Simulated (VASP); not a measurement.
# Co3W (Pm-3m) in VASP: settings compared, part 2 of 2

VASP 6.6.1.

## 3. Single point, LDA, collinear spin, ferromagnetic start

This run uses another cell than the first one, of 10.90 Å³/atom, 0.998 times its volume.

File INCAR:

```
PREC = Accurate
ENCUT = 520
EDIFF = 1E-6
ISMEAR = -1
SIGMA = 0.01
LREAL = F
LASPH = T
NELM = 150
ALGO = Normal
ISIF = 2
LWAVE = F
LCHARG = F
ISPIN = 2
MAGMOM = 2.5 2.5 2.5 0
LORBIT = 11
LMAXMIX = 4
GGA = CA
NBANDS = 32
```

File KPOINTS:

```
regular mesh
0
Gamma
  8 8 8
```

File POSCAR:

```
Co3W
1.0
    3.5198968197      0.0000000000      0.0000000000
    0.0000000000      3.5198968197      0.0000000000
    0.0000000000      0.0000000000      3.5198968197
Co W
3 1
Direct
    0.5000000000      0.5000000000      0.0000000000
    0.0000000000      0.5000000000      0.5000000000
    0.5000000000      0.0000000000      0.5000000000
    0.0000000000      0.0000000000      0.0000000000
```

Potentials or basis: VASP PAW LDA potentials, release 64 (Co, W_sv).

The run is started by

```console
> cat potpaw_LDA.64/Co/POTCAR potpaw_LDA.64/W_sv/POTCAR > POTCAR
> mpirun -np 1 vasp_std > vasp.out
```

OUTCAR:

```text
PREC = Accurate
   ENCUT = 520
   EDIFF = 1E-6
   ISMEAR = -1
   LREAL = F
   LASPH = T
   NELM = 150
   ISIF = 2
   ISPIN = 2
   LORBIT = 11
   GGA = CA

 ion  position               nearest neighbor table
   1  0.500  0.500  0.000-   2 2.49   3 2.49   4 2.49   2 2.49   3 2.49   3 2.49   4 2.49   3 2.49
                             2 2.49   4 2.49   2 2.49   4 2.49
   2  0.000  0.500  0.500-   1 2.49   3 2.49   4 2.49   1 2.49   4 2.49   3 2.49   4 2.49   4 2.49
                             1 2.49   3 2.49   1 2.49   3 2.49
   3  0.500  0.000  0.500-   1 2.49   2 2.49   4 2.49   1 2.49   4 2.49   1 2.49   2 2.49   1 2.49
                             2 2.49   4 2.49   4 2.49   2 2.49
   4  0.000  0.000  0.000-   1 2.49   2 2.49   3 2.49   2 2.49   3 2.49   1 2.49   2 2.49   2 2.49
                             1 2.49   3 2.49   3 2.49   1 2.49

  LATTYP: Found a simple cubic cell.
 ALAT       =     3.5198968197

  Lattice vectors:

 A1 = (   3.5198968197,   0.0000000000,   0.0000000000)
 A2 = (   0.0000000000,   3.5198968197,   0.0000000000)
 A3 = (   0.0000000000,   0.0000000000,   3.5198968197)

Analysis of symmetry for initial positions (statically):
=====================================================================
 Subroutine PRICEL returns:
 Original cell was already a primitive cell.

 Routine SETGRP: Setting up the symmetry group for a
 simple cubic supercell.

 Subroutine GETGRP returns: Found 48 space group operations
 (whereof 48 operations were pure point group operations)
 out of a pool of 48 trial point group operations.

The static configuration has the point symmetry O_h .

Analysis of symmetry for dynamics (positions and initial velocities):
=====================================================================
 Subroutine PRICEL returns:
 Original cell was already a primitive cell.

 Routine SETGRP: Setting up the symmetry group for a
 simple cubic supercell.

 Subroutine GETGRP returns: Found 48 space group operations
 (whereof 48 operations were pure point group operations)
 out of a pool of 48 trial point group operations.

The dynamic configuration has the point symmetry O_h .

Analysis of structural, dynamic, and magnetic symmetry:
=====================================================================
 Subroutine PRICEL returns:
 Original cell was already a primitive cell.

 Routine SETGRP: Setting up the symmetry group for a
 simple cubic supercell.

 Subroutine GETGRP returns: Found 48 space group operations
 (whereof 48 operations were pure point group operations)
 out of a pool of 48 trial point group operations.

The overall configuration has the point symmetry O_h .

 Subroutine INISYM returns: Found 48 space group operations
 (whereof 48 operations are pure point group operations),
 and found     1 'primitive' translations

----------------------------------------------------------------------------------------

                                     Primitive cell

  volume of cell :      43.6104

  direct lattice vectors                    reciprocal lattice vectors
     3.519896820  0.000000000  0.000000000     0.284099237  0.000000000  0.000000000
     0.000000000  3.519896820  0.000000000     0.000000000  0.284099237  0.000000000
[... 89 lines left out ...]
   EDIFF  = 0.1E-05   stopping-criterion for ELM
   LREAL  =      F    real-space projection
   EDIFFG = 0.1E-04   stopping-criterion for IOM
   NSW    =      0    number of steps for IOM
   IBRION =     -1    ionic relax: 0-MD 1-quasi-New 2-CG
   NFREE  =      0    steps in history (QN), initial steepest desc. (CG)
   ISIF   =      2    stress and relaxation
   ISYM   =      2    0-nonsym 1-usesym 2-fastsym
   POTIM  = 0.5000    time-step for ionic-motion
   TEBEG  =    0.0;   TEEND  =   0.0 temperature during run
   PSTRESS=    0.0 pullay stress
   NELECT =      41.0000    total number of electrons
   NUPDOWN=      -1.0000    fix difference up-down
   EMIN   =  10.00;   EMAX   =-10.00  energy-range for DOS
   EFERMI =   0.00;   METHOD = LEGACY
   ISMEAR =    -1;   SIGMA  =   0.01  broadening in eV -4-tet -1-fermi 0-gaus
   EFERMI_NEDOS =   21; number of points for ismear=-14 and -15
   IALGO  =     38    algorithm
   IMIX   =      4    mixing-type and parameters
     AMIX     =   0.40;   BMIX     =  1.00
     AMIX_MAG =   1.60;   BMIX_MAG =  1.00
  volume/ion in A,a.u.               =      10.90        73.57
  Fermi-wavevector in a.u.,A,eV,Ry     =   1.603761  3.030668 34.994835  2.572048
  Thomas-Fermi vector in A             =   2.700372
   LORBIT       =     11    0 simple, 1 ext, 2 COOP (PROOUT), +10 PAW based schemes
   GGA     = CA    functional components
   LHFCALC =     F    Hartree Fock is set to
   AEXX    =    0.0000 exact exchange contribution
   IVDW    =     0    specifies the selected vdW correction
   LEPSILON=     F    determine dielectric tensor
   LRPA    =     F    only Hartree local field effects (RPA)
 spin polarized calculation
  energy-cutoff  :      520.00
  volume of cell :       43.61
 maximum number of plane-waves:      1208
 NGX is ok and might be reduce to    28
   NGX = 13   NGY = 13   NGZ = 13

 number of electron      40.9999972 magnetization       0.0139423

 number of electron      40.9999972 magnetization      -0.0032290

 Free energy of the ion-electron system (eV)
  ---------------------------------------------------
  ext. energy  EPLUGINS =         0.00000000
  ---------------------------------------------------
  free energy    TOTEN  =       -39.14621527 eV

  energy without entropy =      -39.14500025  energy(sigma->0) =      -39.14560776

 E-fermi :  12.0086     XC(G=0): -14.3855

 val. band max:       11.9973318138   @ k =   0.5000   0.5000   0.3750
 cond. band min:      12.0239574609   @ k =   0.3750   0.1250   0.0000
 fundamental gap:      0.0266256471
 Fermi energy:        12.0085589054

 spin component 1

 k-point     1 :       0.0000    0.0000    0.0000
  band No.  band energies     occupation
      1     -61.9901      1.00000
      2     -26.4676      1.00000
      3     -26.4676      1.00000
      4     -26.4676      1.00000
      5       2.2952      1.00000
      6       5.6990      1.00000
[... 829 lines left out ...]
     31      24.2790      0.00000
     32      25.5600      0.00000

 [... further k-points ...]

 spin component 2

 k-point     1 :       0.0000    0.0000    0.0000
  band No.  band energies     occupation
      1     -61.9900      1.00000
      2     -26.4675      1.00000
      3     -26.4675      1.00000
      4     -26.4675      1.00000
      5       2.2950      1.00000
      6       5.6986      1.00000
[... 829 lines left out ...]
     31      24.2786      0.00000
     32      25.5598      0.00000

 [... further k-points ...]

------------------------ aborting loop because EDIFF is reached ----------------------------------------

  FORCE on cell =-STRESS in cart. coord.  units (eV):
  Direction    XX          YY          ZZ          XY          YZ          ZX
  --------------------------------------------------------------------------------------
  -------------------------------------------------------------------------------------
  Total        0.0590833      0.0590833      0.0590833      0.0000000      0.0000000      0.0000000
  in kB        2.1706275      2.1706275      2.1706275      0.0000000      0.0000000      0.0000000
  external PRESSURE =       2.1706275 kB  Pullay stress =       0.0000000 kB

 VOLUME and BASIS-vectors are now :
 -----------------------------------------------------------------------------
  energy-cutoff  :      520.00
  volume of cell :       43.61
      direct lattice vectors                 reciprocal lattice vectors
     3.519896820  0.000000000  0.000000000     0.284099237  0.000000000  0.000000000
     0.000000000  3.519896820  0.000000000     0.000000000  0.284099237  0.000000000
     0.000000000  0.000000000  3.519896820     0.000000000  0.000000000  0.284099237

 POSITION                                       TOTAL-FORCE (eV/Angst)
 -----------------------------------------------------------------------------------
      1.75995      1.75995      0.00000         0.000000      0.000000      0.000000
      0.00000      1.75995      1.75995         0.000000      0.000000      0.000000
      1.75995      0.00000      1.75995         0.000000      0.000000      0.000000
      0.00000      0.00000      0.00000         0.000000      0.000000      0.000000
 -----------------------------------------------------------------------------------
    total drift:                                0.000000      0.000000      0.000000

  FREE ENERGIE OF THE ION-ELECTRON SYSTEM (eV)
  ---------------------------------------------------
  free  energy   TOTEN  =       -39.1462152667 eV

  energy  without entropy=      -39.1450002482  energy(sigma->0) =      -39.14560776

 total charge

# of ion       s       p       d       tot
------------------------------------------
    1        0.536   0.635   7.433   8.604
    2        0.536   0.635   7.433   8.604
    3        0.536   0.635   7.433   8.604
    4        2.462   6.353   3.373  12.188
--------------------------------------------------
tot          4.069   8.259  25.672  37.999

 magnetization (x)

# of ion       s       p       d       tot
------------------------------------------
    1        0.000   0.000  -0.001  -0.001
    2        0.000   0.000  -0.001  -0.001
    3        0.000   0.000  -0.001  -0.001
    4        0.000   0.000   0.000   0.000
--------------------------------------------------
tot          0.000   0.000  -0.002  -0.002
```

stdout:

```text
POSCAR found type information on POSCAR CoW
 POSCAR found :  2 types and       4 ions
 scaLAPACK will be used
 LDA part: xc-table for (Slater(with rela. corr.)+CA(PZ))
 , standard interpolation
 POSCAR, INCAR and KPOINTS ok, starting setup
 FFT: planning ... GRIDC
 FFT: planning ... GRID_SOFT
 FFT: planning ... GRID
 WAVECAR not read
 entering main loop
```

It took 52 s on 1 thread of Intel Xeon 6975P-C (Granite Rapids), shared host; peak memory 0.19 GiB.

What came out:

```yaml
Free_energy: -39.1462 eV
Pressure: 0.2 GPa
Net_moment: 0.00 μB per cell
Valence_electrons_inside_the_program's_atomic_spheres: Co 8.60; W 12.19
```

Levels at points of the mesh, in eV from the Fermi level:
Spin up:
```
           k point  band 17  band 18  band 19  band 20  band 21  band 22  band 23  band 24  band 25  band 26
(0.00, 0.00, 0.00)    -0.02     0.35     0.35     0.35     2.00     2.00     2.90     2.90     2.90     3.46
(0.50, 0.00, 0.00)    -1.15    -1.15    -1.09    -0.31    -0.03    -0.03     0.35     1.10     1.24     3.28
(0.50, 0.50, 0.00)    -1.49    -1.27    -1.27    -1.08    -0.79     0.65     0.65     1.03     1.88     1.88
(0.50, 0.50, 0.50)    -0.53     0.08     0.08     0.08     0.33     0.33     0.33     1.68     1.68     1.68
```
Spin down:
```tsv
k point	band 18	band 19	band 20	band 21	band 22	band 23	band 24	band 25
(0.00, 0.00, 0.00)	0.34	0.34	0.34	2.00	2.00	2.90	2.90	2.90
(0.50, 0.00, 0.00)	-1.15	-1.10	-0.31	-0.03	-0.03	0.35	1.10	1.24
(0.50, 0.50, 0.00)	-1.27	-1.27	-1.08	-0.79	0.65	0.65	1.03	1.88
(0.50, 0.50, 0.50)	0.08	0.08	0.08	0.33	0.33	0.33	1.68	1.68
```

Caveat: the starting moments collapsed, and a magnetic state may lie lower; spin-orbit coupling is left out, which moves the levels of the heavy elements.
